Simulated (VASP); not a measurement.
# LiNbO3 (Cc) in VASP: a series of runs, part 2 of 2

VASP 6.6.1. The steps go on from the part before.

## 3. Single point, LDA (atoms displaced along a vibrational mode)

Contents of INCAR:

```
SYSTEM = LiNbO3
ALGO = Normal ; EDIFF = 1E-6
ENCUT = 520 ; ISIF = 2
ISMEAR = 0 ; LASPH = .True.
LCHARG = .False. ; LREAL = .False.
LWAVE = .False. ; NBANDS = 45
NELM = 60 ; PREC = Accurate
SIGMA = 0.05
```

Contents of KPOINTS:

```
k-points
0
Gamma
  6 6 6
  0 0 0
```

Contents of POSCAR:

```
LiNbO3
1.0
    2.5620337041      1.4791908488      4.5184286557
   -2.5620337041      1.4791908488      4.5184286557
    0.0000000000     -2.9583816974      4.5184286558
Li Nb O
2 2 6
Direct
    0.2516170166      0.2516170166      0.2467659668
    0.7516170166      0.7516170166      0.7467659668
    0.0010197976     -0.0010006988     -0.0000190989
    0.4989993012      0.5010197976      0.4999809011
    0.1318514455      0.3809831303      0.7457471164
    0.7521264418      0.1161335494      0.3774491627
    0.3652652342      0.7521264418      0.1283174779
    0.8809831303      0.6318514455      0.2457471164
    0.2521264418      0.8652652342      0.6283174779
    0.6161335494      0.2521264418      0.8774491627
```

Potentials or basis: VASP PAW LDA potentials, release 64 (Li_sv, Nb_sv, O).

Run with:

```bash
cat potpaw_LDA.64/Li_sv/POTCAR potpaw_LDA.64/Nb_sv/POTCAR potpaw_LDA.64/O/POTCAR > POTCAR
mpirun -np 1 vasp_std > vasp.out
```

OUTCAR:

```text
SYSTEM = LiNbO3
   EDIFF = 1E-6
   ENCUT = 520
   ISIF = 2
   ISMEAR = 0
   LASPH = .True.
   LREAL = .False.
   NELM = 60
   PREC = Accurate

 ion  position               nearest neighbor table
   1  0.252  0.252  0.247-  10 1.88   8 1.92   9 1.97
   2  0.752  0.752  0.747-   6 1.88   5 1.92   7 1.97
   3  0.001  0.999  1.000-   8 1.92   7 1.93   6 1.96   9 1.98  10 2.01   5 2.02
   4  0.499  0.501  0.500-   5 1.92   9 1.93  10 1.96   7 1.98   6 2.01   8 2.02
   5  0.132  0.381  0.746-   4 1.92   2 1.92   3 2.02
   6  0.752  0.116  0.377-   2 1.88   3 1.96   4 2.01
   7  0.365  0.752  0.128-   3 1.93   2 1.97   4 1.98
   8  0.881  0.632  0.246-   3 1.92   1 1.92   4 2.02
   9  0.252  0.865  0.628-   4 1.93   1 1.97   3 1.98
  10  0.616  0.252  0.877-   1 1.88   4 1.96   3 2.01

  LATTYP: Found a trigonal (rhomboedric) cell.
 ALAT       =     5.4007610376
 COS(alpha) =     0.5499199643

  Lattice vectors:

 A1 = (   2.5620337041,   1.4791908488,   4.5184286557)
 A2 = (  -2.5620337041,   1.4791908488,   4.5184286557)
 A3 = (   0.0000000000,  -2.9583816974,   4.5184286558)

Analysis of symmetry for initial positions (statically):
=====================================================================
 Subroutine PRICEL returns:
 Original cell was already a primitive cell.

 Routine SETGRP: Setting up the symmetry group for a
 trigonal (rhombohedral) supercell.

 Subroutine GETGRP returns: Found  2 space group operations
 (whereof  1 operations were pure point group operations)
 out of a pool of 12 trial point group operations.

The static configuration has the point symmetry C_1 .
 The point group associated with its full space group is C_1h.

Analysis of symmetry for dynamics (positions and initial velocities):
=====================================================================
 Subroutine PRICEL returns:
 Original cell was already a primitive cell.

 Routine SETGRP: Setting up the symmetry group for a
 trigonal (rhombohedral) supercell.

 Subroutine GETGRP returns: Found  2 space group operations
 (whereof  1 operations were pure point group operations)
 out of a pool of 12 trial point group operations.

The dynamic configuration has the point symmetry C_1 .
 The point group associated with its full space group is C_1h.

 Subroutine INISYM returns: Found  2 space group operations
 (whereof  1 operations are pure point group operations),
 and found     1 'primitive' translations

----------------------------------------------------------------------------------------

                                     Primitive cell

  volume of cell :     102.7419

  direct lattice vectors                    reciprocal lattice vectors
     2.562033704  1.479190849  4.518428656     0.195157464  0.112674214  0.073771959
    -2.562033704  1.479190849  4.518428656    -0.195157464  0.112674214  0.073771959
[... 42 lines left out ...]
    -0.032526244  0.018779036  0.012295326    -0.000000000  0.166666667  0.000000000
     0.000000000 -0.037558071  0.012295326     0.000000000  0.000000000  0.166666667

  Length of vectors
     0.039519410  0.039519410  0.039519410

  Shift w.r.t. Gamma in fractional coordinates (k-lattice)
     0.000000000  0.000000000  0.000000000

 Subroutine IBZKPT returns following result:
 ===========================================

 Found     68 irreducible k-points:

 Following reciprocal coordinates:
            Coordinates               Weight
  0.000000  0.000000  0.000000      1.000000
  0.166667 -0.000000  0.000000      4.000000
  0.000000  0.000000  0.166667      2.000000
  0.333333 -0.000000  0.000000      4.000000
 -0.000000 -0.000000  0.333333      2.000000
  0.500000  0.000000  0.000000      2.000000
[... 16 lines left out ...]
  0.500000  0.333333 -0.000000      4.000000
  0.500000  0.000000 -0.333333      4.000000
 [... further k-points ...]
   k-points           NKPTS =     68   k-points in BZ     NKDIM =     68   number of bands    NBANDS=     45
   number of dos      NEDOS =    301   number of ions     NIONS =     10
   total plane-waves  NPLWV =  64000
   dimension x,y,z NGX =    40 NGY =   40 NGZ =   40
   dimension x,y,z NGXF=    80 NGYF=   80 NGZF=   80
   ions per type =               2   2   6
   NGX,Y,Z   is equivalent  to a cutoff of  12.31, 12.31, 12.31 a.u.
   NGXF,Y,Z  is equivalent  to a cutoff of  24.63, 24.63, 24.63 a.u.
 SYSTEM =  LiNbO3
   PREC   = accura    normal or accurate (medium, high low for compatibility)
   ISTART =      0    job   : 0-new  1-cont  2-samecut
   ICHARG =      2    charge: 1-file 2-atom 10-const
   ISPIN  =      1    spin polarized calculation?
   LNONCOLLINEAR =      F non collinear calculations
   LSORBIT =      F    spin-orbit coupling
   LASPH  =      T    aspherical Exc in radial PAW
   ENCUT  =  520.0 eV  38.22 Ry    6.18 a.u.  10.04 10.04 10.04*2*pi/ulx,y,z
   NELM   =     60;   NELMIN=  2; NELMDL= -5     # of ELM steps
   EDIFF  = 0.1E-05   stopping-criterion for ELM
   LREAL  =      F    real-space projection
[... 7 lines left out ...]
   TEBEG  =    0.0;   TEEND  =   0.0 temperature during run
   PSTRESS=    0.0 pullay stress
   NELECT =      68.0000    total number of electrons
   NUPDOWN=      -1.0000    fix difference up-down
   EMIN   =  10.00;   EMAX   =-10.00  energy-range for DOS
   EFERMI =   0.00;   METHOD = LEGACY
   ISMEAR =     0;   SIGMA  =   0.05  broadening in eV -4-tet -1-fermi 0-gaus
   EFERMI_NEDOS =   21; number of points for ismear=-14 and -15
   IALGO  =     38    algorithm
   IMIX   =      4    mixing-type and parameters
     AMIX     =   0.40;   BMIX     =  1.00
     AMIX_MAG =   1.60;   BMIX_MAG =  1.00
  volume/ion in A,a.u.               =      10.27        69.33
  Fermi-wavevector in a.u.,A,eV,Ry     =   1.426687  2.696047 27.693767  2.035434
  Thomas-Fermi vector in A             =   2.546937
   LORBIT       =      0    0 simple, 1 ext, 2 COOP (PROOUT), +10 PAW based schemes
   GGA     = CA    functional components
   LHFCALC =     F    Hartree Fock is set to
   AEXX    =    0.0000 exact exchange contribution
   IVDW    =     0    specifies the selected vdW correction
   LEPSILON=     F    determine dielectric tensor
   LRPA    =     F    only Hartree local field effects (RPA)
 non-spin polarized calculation
 Gauss-broadening in eV      SIGMA  =   0.05
  energy-cutoff  :      520.00
  volume of cell :      102.74
 maximum number of plane-waves:      2804
   NGX = 21   NGY = 21   NGZ = 21

 number of electron      68.0000014 magnetization

 Free energy of the ion-electron system (eV)
  ---------------------------------------------------
  ext. energy  EPLUGINS =         0.00000000
  ---------------------------------------------------
  free energy    TOTEN  =       -87.25264105 eV

  energy without entropy =      -87.25264105  energy(sigma->0) =      -87.25264105

 E-fermi :   4.1635     XC(G=0): -11.5042

 val. band max:        3.7788192744   @ k =   0.1667  -0.0000  -0.1667
 cond. band min:       6.3927399822   @ k =   0.5000   0.5000   0.0000
 fundamental gap:      2.6139207078
 Fermi energy:         4.1635081467

 k-point     1 :       0.0000    0.0000    0.0000
  band No.  band energies     occupation
      1     -50.1585      2.00000
      2     -50.1391      2.00000
      3     -37.7707      2.00000
      4     -37.7678      2.00000
      5     -26.6543      2.00000
      6     -26.6461      2.00000
[... 1141 lines left out ...]
     44      13.7824      0.00000
     45      14.1381      0.00000

 [... further k-points ...]
[... 5 lines left out ...]
  --------------------------------------------------------------------------------------
  -------------------------------------------------------------------------------------
  Total        0.4657249      0.4660321      0.4954220      0.0000000      0.1908119      0.0000000
  in kB        7.2626026      7.2673943      7.7257060      0.0000000      2.9755569      0.0000000
  external PRESSURE =       7.4185676 kB  Pullay stress =       0.0000000 kB

 VOLUME and BASIS-vectors are now :
 -----------------------------------------------------------------------------
  energy-cutoff  :      520.00
  volume of cell :      102.74
      direct lattice vectors                 reciprocal lattice vectors
     2.562033704  1.479190849  4.518428656     0.195157464  0.112674214  0.073771959
    -2.562033704  1.479190849  4.518428656    -0.195157464  0.112674214  0.073771959
     0.000000000 -2.958381697  4.518428656     0.000000000 -0.225348429  0.073771959

 POSITION                                       TOTAL-FORCE (eV/Angst)
 -----------------------------------------------------------------------------------
      0.00000      0.01435      3.38882        -0.008553     -0.109898      0.000456
      0.00000      0.01435     10.16646         0.008553     -0.109898      0.000456
     -2.55686     -1.47911      9.03686        -0.524517      0.028254      0.003307
     -0.00518      0.00008      6.77764         0.524517      0.028254      0.003307
     -0.63828     -1.44762      5.68681        -0.053837     -0.551655     -0.668221
      1.62944      0.16768      5.62865        -0.481608      0.308389      0.309858
     -0.99115      1.27322      5.62865         0.518108      0.324910      0.354600
      0.63828      1.51076      7.94603         0.053837     -0.551655     -0.668221
     -1.57088     -0.20597      7.88786        -0.518108      0.324910      0.354600
      0.93260     -1.31151      7.88786         0.481608      0.308389      0.309858
 -----------------------------------------------------------------------------------
    total drift:                                0.000000     -0.001341     -0.000609

  FREE ENERGIE OF THE ION-ELECTRON SYSTEM (eV)
  ---------------------------------------------------
  free  energy   TOTEN  =       -87.2526410487 eV

  energy  without entropy=      -87.2526410487  energy(sigma->0) =      -87.25264105
```

Wall time 8.1 min (1 thread of Intel Xeon Platinum 8259CL at 2.50GHz (Skylake/Cascade Lake), shared host); peak memory 0.37 GiB.

What came out:

```
Free energy            : -87.2526 eV
Largest force          : 0.868 eV/Å
Band gap on the k mesh : 2.61 eV (least direct gap 2.70 eV)
```

Forces on the atoms (eV/Å):
```
Li  -0.009 -0.110  0.000
Li   0.009 -0.110  0.000
Nb  -0.525  0.028  0.003
Nb   0.525  0.028  0.003
O   -0.054 -0.552 -0.668
O   -0.482  0.308  0.310
O    0.518  0.325  0.355
O    0.054 -0.552 -0.668
O   -0.518  0.325  0.355
O    0.482  0.308  0.310
```

Caveat: the cell differs from its parent crystal (atoms displaced along a vibrational mode); the cutoff is under 1.25 times the usual one of these potentials, so pressure, stress and relaxed cells hold a basis-set (Pulay) error. A k mesh can miss the band edges.
